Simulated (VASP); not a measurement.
# SiGe (Cmc2_1) in VASP: further runs

Runs on SiGe. Level: PBEsol. Tasks: single point.

Program: VASP 6.6.1. These are calculated values, not measurements. Logs are shortened: lines on timing, memory, paths and dates and some standing lists are left out, and cuts for length are marked.

### 1 The cell of the first run

It takes space group Cmc2_1 (No. 36, orthorhombic). The conventional cell has a = 3.846 Å, b = 6.763 Å, c = 6.451 Å, α = 90.00°, β = 90.00°, γ = 90.00°. Within 3.1 Å of Si (site symmetry m) lie 4 Ge at 2.37 to 2.41 Å. Ge (site symmetry m) has 4 Si at 2.37 to 2.41 Å within 3.1 Å.

### 2 Single point, PBEsol (strain -0.0150 x Voigt [1, 0, 0, 0, 0, 0])

The input, INCAR:

```
PREC = Accurate ; ENCUT = 500
EDIFF = 1E-6 ; ISMEAR = 0
SIGMA = 0.03 ; LREAL = False
LASPH = True ; NELM = 120
ALGO = Normal ; ISIF = 2
LWAVE = False ; LCHARG = True
GGA = PS ; LELF = True
LVHAR = True ; NBANDS = 26
GGA_COMPAT = False
```

The input, KPOINTS:

```
regular mesh
0
Gamma
  12 12 6
```

The input, POSCAR:

```
SiGe
1.0
    3.8458845291      0.0000000000      0.0000000000
   -1.9229422646      3.3813540124      0.0000000000
    0.0000000000      0.0000000000      6.4507830000
Si Ge
2 2
Direct
    0.6666666667      0.3333333333      0.8746070000
    0.3333333333      0.6666666667      0.3746070000
    0.6666666667      0.3333333333      0.5003920000
    0.3333333333      0.6666666667      0.0003920000
```

Potentials or basis: VASP PAW PBE potentials, release 64 (Si, Ge_d).

Run with:

```
cat potpaw_PBE.64/Si/POTCAR potpaw_PBE.64/Ge_d/POTCAR > POTCAR
mpirun -np 1 vasp_std > vasp.out
```

OUTCAR:

```text
PREC = Accurate
   ENCUT = 500
   EDIFF = 1E-6
   ISMEAR = 0
   LREAL = False
   LASPH = True
   NELM = 120
   ISIF = 2
   GGA = PS

 ion  position               nearest neighbor table
   1  0.667  0.333  0.875-   4 2.37   4 2.37   4 2.40   3 2.41
   2  0.333  0.667  0.375-   3 2.37   3 2.37   3 2.40   4 2.41
   3  0.667  0.333  0.500-   2 2.37   2 2.37   2 2.40   1 2.41
   4  0.333  0.667  0.000-   1 2.37   1 2.37   1 2.40   2 2.41

  LATTYP: Found a base centered orthorhombic cell.
 ALAT       =     3.8458845291
 B/A-ratio  =     1.7584272158
 C/A-ratio  =     1.6773210301

  Lattice vectors:

 A1 = (   1.9229422646,  -3.3813540124,   0.0000000000)
 A2 = (   1.9229422645,   3.3813540124,   0.0000000000)
 A3 = (   0.0000000000,   0.0000000000,   6.4507830000)

Analysis of symmetry for initial positions (statically):
=====================================================================
 Subroutine PRICEL returns:
 Original cell was already a primitive cell.

 Routine SETGRP: Setting up the symmetry group for a
 base centered orthorhombic supercell.

 Subroutine GETGRP returns: Found  4 space group operations
 (whereof  2 operations were pure point group operations)
 out of a pool of  8 trial point group operations.

The static configuration has the point symmetry C_1h.
 The point group associated with its full space group is C_2v.

Analysis of symmetry for dynamics (positions and initial velocities):
=====================================================================
 Subroutine PRICEL returns:
 Original cell was already a primitive cell.

 Routine SETGRP: Setting up the symmetry group for a
 base centered orthorhombic supercell.

 Subroutine GETGRP returns: Found  4 space group operations
 (whereof  2 operations were pure point group operations)
 out of a pool of  8 trial point group operations.

The dynamic configuration has the point symmetry C_1h.
 The point group associated with its full space group is C_2v.

 Subroutine INISYM returns: Found  4 space group operations
 (whereof  2 operations are pure point group operations),
 and found     1 'primitive' translations

----------------------------------------------------------------------------------------

                                     Primitive cell

  volume of cell :      83.8879

  direct lattice vectors                    reciprocal lattice vectors
     3.845884529  0.000000000  0.000000000     0.260018207  0.147869758  0.000000000
    -1.922942265  3.381354012  0.000000000     0.000000000  0.295739516  0.000000000
     0.000000000  0.000000000  6.450783000     0.000000000  0.000000000  0.155019941

  length of vectors
     3.845884529  3.889892275  6.450783000     0.299123609  0.295739516  0.155019941

  position of ions in fractional coordinates (direct lattice)
     0.666666667  0.333333333  0.874607000
     0.333333333  0.666666667  0.374607000
     0.666666667  0.333333333  0.500392000
     0.333333333  0.666666667  0.000392000

  ion indices of the primitive-cell ions
   primitive index   ion index
                 1           1
                 2           2
                 3           3
                 4           4

----------------------------------------------------------------------------------------

 KPOINTS: regular mesh

Automatic generation of k-mesh.
 Grid dimensions read from file:
 generate k-points for:   12   12    6

 Generating k-lattice:

  Cartesian coordinates                     Fractional coordinates (reciprocal lattice)
     0.021668184  0.012322480  0.000000000     0.083333333  0.000000000  0.000000000
     0.000000000  0.024644960  0.000000000     0.000000000  0.083333333  0.000000000
     0.000000000  0.000000000  0.025836657     0.000000000  0.000000000  0.166666667

  Length of vectors
     0.024926967  0.024644960  0.025836657

  Shift w.r.t. Gamma in fractional coordinates (k-lattice)
     0.000000000  0.000000000  0.000000000

 Subroutine IBZKPT returns following result:
 ===========================================

 Found    172 irreducible k-points:

 Following reciprocal coordinates:
            Coordinates               Weight
  0.000000  0.000000  0.000000      1.000000
  0.083333  0.000000  0.000000      4.000000
  0.166667  0.000000  0.000000      4.000000
  0.250000  0.000000  0.000000      4.000000
  0.333333  0.000000  0.000000      4.000000
  0.416667  0.000000  0.000000      4.000000
[... 16 lines left out ...]
  0.333333  0.166667  0.000000      4.000000
  0.416667  0.166667  0.000000      4.000000
 [... further k-points ...]
   k-points           NKPTS =    172   k-points in BZ     NKDIM =    172   number of bands    NBANDS=     26
   number of dos      NEDOS =    301   number of ions     NIONS =      4
   total plane-waves  NPLWV =  37632
   dimension x,y,z NGX =    28 NGY =   28 NGZ =   48
   dimension x,y,z NGXF=    56 NGYF=   56 NGZF=   96
   ions per type =               2   2
   NGX,Y,Z   is equivalent  to a cutoff of  12.10, 11.97, 12.37 a.u.
   NGXF,Y,Z  is equivalent  to a cutoff of  24.21, 23.93, 24.74 a.u.
 SYSTEM =  unknown system
   PREC   = accura    normal or accurate (medium, high low for compatibility)
   ISTART =      0    job   : 0-new  1-cont  2-samecut
   ICHARG =      2    charge: 1-file 2-atom 10-const
   ISPIN  =      1    spin polarized calculation?
   LNONCOLLINEAR =      F non collinear calculations
   LSORBIT =      F    spin-orbit coupling
   LASPH  =      T    aspherical Exc in radial PAW
   ENCUT  =  500.0 eV  36.75 Ry    6.06 a.u.   7.01  7.09 11.76*2*pi/ulx,y,z
   NELM   =    120;   NELMIN=  2; NELMDL= -5     # of ELM steps
   EDIFF  = 0.1E-05   stopping-criterion for ELM
   LREAL  =      F    real-space projection
   EDIFFG = 0.1E-04   stopping-criterion for IOM
   NSW    =      0    number of steps for IOM
   IBRION =     -1    ionic relax: 0-MD 1-quasi-New 2-CG
   NFREE  =      0    steps in history (QN), initial steepest desc. (CG)
   ISIF   =      2    stress and relaxation
   ISYM   =      2    0-nonsym 1-usesym 2-fastsym
   POTIM  = 0.5000    time-step for ionic-motion
   TEBEG  =    0.0;   TEEND  =   0.0 temperature during run
   PSTRESS=    0.0 pullay stress
   NELECT =      36.0000    total number of electrons
   NUPDOWN=      -1.0000    fix difference up-down
   EMIN   =  10.00;   EMAX   =-10.00  energy-range for DOS
   EFERMI =   0.00;   METHOD = LEGACY
   ISMEAR =     0;   SIGMA  =   0.03  broadening in eV -4-tet -1-fermi 0-gaus
   EFERMI_NEDOS =   21; number of points for ismear=-14 and -15
   IALGO  =     38    algorithm
   IMIX   =      4    mixing-type and parameters
     AMIX     =   0.40;   BMIX     =  1.00
     AMIX_MAG =   1.60;   BMIX_MAG =  1.00
  volume/ion in A,a.u.               =      20.97       141.53
  Fermi-wavevector in a.u.,A,eV,Ry     =   1.234836  2.333501 20.746430  1.524820
  Thomas-Fermi vector in A             =   2.369510
   LORBIT       =      0    0 simple, 1 ext, 2 COOP (PROOUT), +10 PAW based schemes
   GGA     = PS    functional components
   LHFCALC =     F    Hartree Fock is set to
   AEXX    =    0.0000 exact exchange contribution
   IVDW    =     0    specifies the selected vdW correction
   LEPSILON=     F    determine dielectric tensor
   LRPA    =     F    only Hartree local field effects (RPA)
 non-spin polarized calculation
 Gauss-broadening in eV      SIGMA  =   0.03
  energy-cutoff  :      500.00
  volume of cell :       83.89
 maximum number of plane-waves:      2150
   NGX = 13   NGY = 15   NGZ = 23

 number of electron      35.9999982 magnetization

 Free energy of the ion-electron system (eV)
  ---------------------------------------------------
  ext. energy  EPLUGINS =         0.00000000
  ---------------------------------------------------
  free energy    TOTEN  =       -21.25075381 eV

  energy without entropy =      -21.25075381  energy(sigma->0) =      -21.25075381

 E-fermi :   5.8664     XC(G=0):  -9.9331

 val. band max:        5.7106654749   @ k =   0.0000   0.0000   0.0000
 cond. band min:       5.9909999442   @ k =   0.5000   0.0000   0.0000
 fundamental gap:      0.2803344693
 Fermi energy:         5.8663669667

 k-point     1 :       0.0000    0.0000    0.0000
  band No.  band energies     occupation
      1     -18.8568      2.00000
      2     -18.8568      2.00000
      3     -18.8539      2.00000
      4     -18.8537      2.00000
      5     -18.8511      2.00000
      6     -18.8507      2.00000
[... 18 lines left out ...]
     25      10.0574      0.00000
     26      12.1662      0.00000

 k-point     2 :       0.0833    0.0000    0.0000
  band No.  band energies     occupation
      1     -18.8569      2.00000
      2     -18.8564      2.00000
      3     -18.8541      2.00000
      4     -18.8533      2.00000
      5     -18.8508      2.00000
      6     -18.8503      2.00000
[... 18 lines left out ...]
     25      10.2666      0.00000
     26      11.6385      0.00000

 k-point     3 :       0.1667    0.0000    0.0000
  band No.  band energies     occupation
      1     -18.8574      2.00000
      2     -18.8555      2.00000
      3     -18.8544      2.00000
      4     -18.8523      2.00000
      5     -18.8499      2.00000
      6     -18.8489      2.00000
[... 18 lines left out ...]
     25      10.9455      0.00000
     26      11.1515      0.00000

 k-point     4 :       0.2500    0.0000    0.0000
  band No.  band energies     occupation
      1     -18.8585      2.00000
      2     -18.8554      2.00000
      3     -18.8535      2.00000
      4     -18.8511      2.00000
      5     -18.8484      2.00000
      6     -18.8472      2.00000
[... 18 lines left out ...]
     25      12.1375      0.00000
     26      12.2449      0.00000
[... 496 lines left out ...]
      1     -18.8582      2.00000
      2     -18.8559      2.00000
      3     -18.8516      2.00000
      4     -18.8509      2.00000
      5     -18.8464      2.00000
      6     -18.8457      2.00000
[... 18 lines left out ...]
     25      11.8597      0.00000
     26      12.7308      0.00000

 k-point    23 :       0.3333    0.1667    0.0000
  band No.  band energies     occupation
      1     -18.8588      2.00000
      2     -18.8560      2.00000
      3     -18.8510      2.00000
      4     -18.8496      2.00000
      5     -18.8458      2.00000
      6     -18.8451      2.00000
[... 18 lines left out ...]
     25      12.2074      0.00000
     26      12.5682      0.00000

 k-point    24 :       0.4167    0.1667    0.0000
  band No.  band energies     occupation
      1     -18.8591      2.00000
      2     -18.8561      2.00000
      3     -18.8507      2.00000
      4     -18.8490      2.00000
      5     -18.8456      2.00000
      6     -18.8450      2.00000
[... 18 lines left out ...]
     25      12.4109      0.00000
     26      13.3234      0.00000

 [... further k-points ...]
[... 5 lines left out ...]
  --------------------------------------------------------------------------------------
  -------------------------------------------------------------------------------------
  Total        1.4540368      0.1328216     -0.0804187     -0.0000000      0.0000000      0.0000000
  in kB       27.7706897      2.5367637     -1.5359188     -0.0000000      0.0000000      0.0000000
  external PRESSURE =       9.5905115 kB  Pullay stress =       0.0000000 kB

 VOLUME and BASIS-vectors are now :
 -----------------------------------------------------------------------------
  energy-cutoff  :      500.00
  volume of cell :       83.89
      direct lattice vectors                 reciprocal lattice vectors
     3.845884529  0.000000000  0.000000000     0.260018207  0.147869758  0.000000000
    -1.922942265  3.381354012  0.000000000     0.000000000  0.295739516  0.000000000
     0.000000000  0.000000000  6.450783000     0.000000000  0.000000000  0.155019941

 POSITION                                       TOTAL-FORCE (eV/Angst)
 -----------------------------------------------------------------------------------
      1.92294      1.12712      5.64190         0.000000     -0.120159     -0.095433
     -0.00000      2.25424      2.41651        -0.000000      0.120159     -0.095433
      1.92294      1.12712      3.22792         0.000000     -0.120041      0.095433
     -0.00000      2.25424      0.00253        -0.000000      0.120041      0.095433
 -----------------------------------------------------------------------------------
    total drift:                               -0.000000     -0.000000      0.000938

  FREE ENERGIE OF THE ION-ELECTRON SYSTEM (eV)
  ---------------------------------------------------
  free  energy   TOTEN  =       -21.2507538135 eV

  energy  without entropy=      -21.2507538135  energy(sigma->0) =      -21.25075381
```

Wall time 7.7 min (1 thread of Oxide Virtual Turin-like, shared host); peak memory 0.37 GiB.

What came out:

```
Free energy            : -21.2508 eV
Pressure               : 1.0 GPa
Largest force          : 0.153 eV/Å
Band gap on the k mesh : 0.28 eV (least direct gap 0.48 eV)
```

Forces on the atoms (eV/Å):
```
Si   0.000 -0.120 -0.095
Si   0.000  0.120 -0.095
Ge   0.000 -0.120  0.095
Ge   0.000  0.120  0.095
```

Caveat: the cell differs from its parent crystal (strain -0.0150 x Voigt [1, 0, 0, 0, 0, 0]); semilocal functionals underestimate gaps, and a narrow one can read as zero; the PAW data sets were made with another functional, which shifts forces and pressure a little. A k mesh can miss the band edges.

### 3 Single point, PBEsol (strain +0.0150 x Voigt [1, 0, 0, 0, 0, 0])

The input, INCAR:

```
SYSTEM = SiGe
PREC     = Accurate       ! precision mode
ENCUT    = 500            ! plane-wave cutoff, eV
EDIFF    = 1E-6           ! SCF threshold, eV
ISMEAR   = 0              ! smearing method
SIGMA    = 0.03           ! smearing width, eV
LREAL    = .FALSE.        ! projectors in reciprocal space
LASPH    = .TRUE.         ! aspherical terms in the spheres
NELM     = 120            ! most SCF steps
ALGO     = Normal         ! electronic algorithm
ISIF     = 2              ! what is computed and relaxed
LWAVE    = .FALSE.        ! write WAVECAR
LCHARG   = .TRUE.         ! write CHGCAR
GGA      = PS             ! functional
LELF     = .TRUE.         ! ELF
LVHAR    = .TRUE.       
NBANDS   = 26             ! bands
GGA_COMPAT= .FALSE.
```

The input, KPOINTS:

```
Automatic mesh
0
G
  12 12 6
  0 0 0
```

Edit POSCAR of step 2 so:

```diff
@@ -2,4 +2,4 @@
 1.0
-    3.8458845291      0.0000000000      0.0000000000
-   -1.9229422646      3.3813540124      0.0000000000
+    3.9630180681      0.0000000000      0.0000000000
+   -1.9815090340      3.3813540124      0.0000000000
     0.0000000000      0.0000000000      6.4507830000
```

Potentials or basis: VASP PAW PBE potentials, release 64 (Si, Ge_d).

Run with:

```
cat potpaw_PBE.64/Si/POTCAR potpaw_PBE.64/Ge_d/POTCAR > POTCAR
mpirun -np 1 vasp_std > vasp.out
```

It took 7.5 min on 1 thread of Oxide Virtual Turin-like, shared host; peak memory 0.38 GiB.

It converged, with:

| Item | Value |
| --- | --- |
| Free energy | -21.2479 eV |
| Pressure | -1.4 GPa |
| Largest force | 0.124 eV/Å |
| Band gap on the k mesh | 0.22 eV (least direct gap 0.25 eV) |

Forces in eV/Å, atoms in the order of the input:
```
Si   0.000  0.106  0.064
Si   0.000 -0.106  0.064
Ge   0.000  0.106 -0.064
Ge   0.000 -0.106 -0.064
```

Stress tensor (GPa, compression positive):
```
-3.03  0.00  0.00
 0.00 -0.75  0.00
 0.00  0.00 -0.51
```

Levels at points of the mesh, in eV from the valence-band top:
```tsv
k point	band 14	band 15	band 16	band 17	band 18	band 19	band 20	band 21	band 22	band 23
(0.00, 0.00, 0.00)	-1.65	-1.59	-0.32	-0.05	0.00	0.25	1.35	1.90	2.05	2.64
(0.50, 0.00, 0.00)	-6.34	-4.74	-3.13	-2.99	-1.47	0.37	1.97	3.20	3.30	4.21
(0.00, 0.50, 0.00)	-6.39	-4.70	-3.26	-3.01	-1.59	0.22	1.80	3.17	3.18	4.30
(0.00, 0.00, 0.50)	-4.54	-1.03	-1.03	-0.97	-0.97	1.06	1.06	2.95	2.95	3.11
(0.50, 0.00, 0.50)	-7.55	-2.58	-2.58	-2.47	-2.47	0.63	0.63	1.80	1.80	5.76
(0.00, 0.50, 0.50)	-7.57	-2.60	-2.60	-2.55	-2.55	0.52	0.52	1.78	1.78	5.66
```

Caveat: the cell differs from its parent crystal (strain +0.0150 x Voigt [1, 0, 0, 0, 0, 0]); semilocal functionals underestimate gaps, and a narrow one can read as zero; the PAW data sets were made with another functional, which shifts forces and pressure a little. A k mesh can miss the band edges.
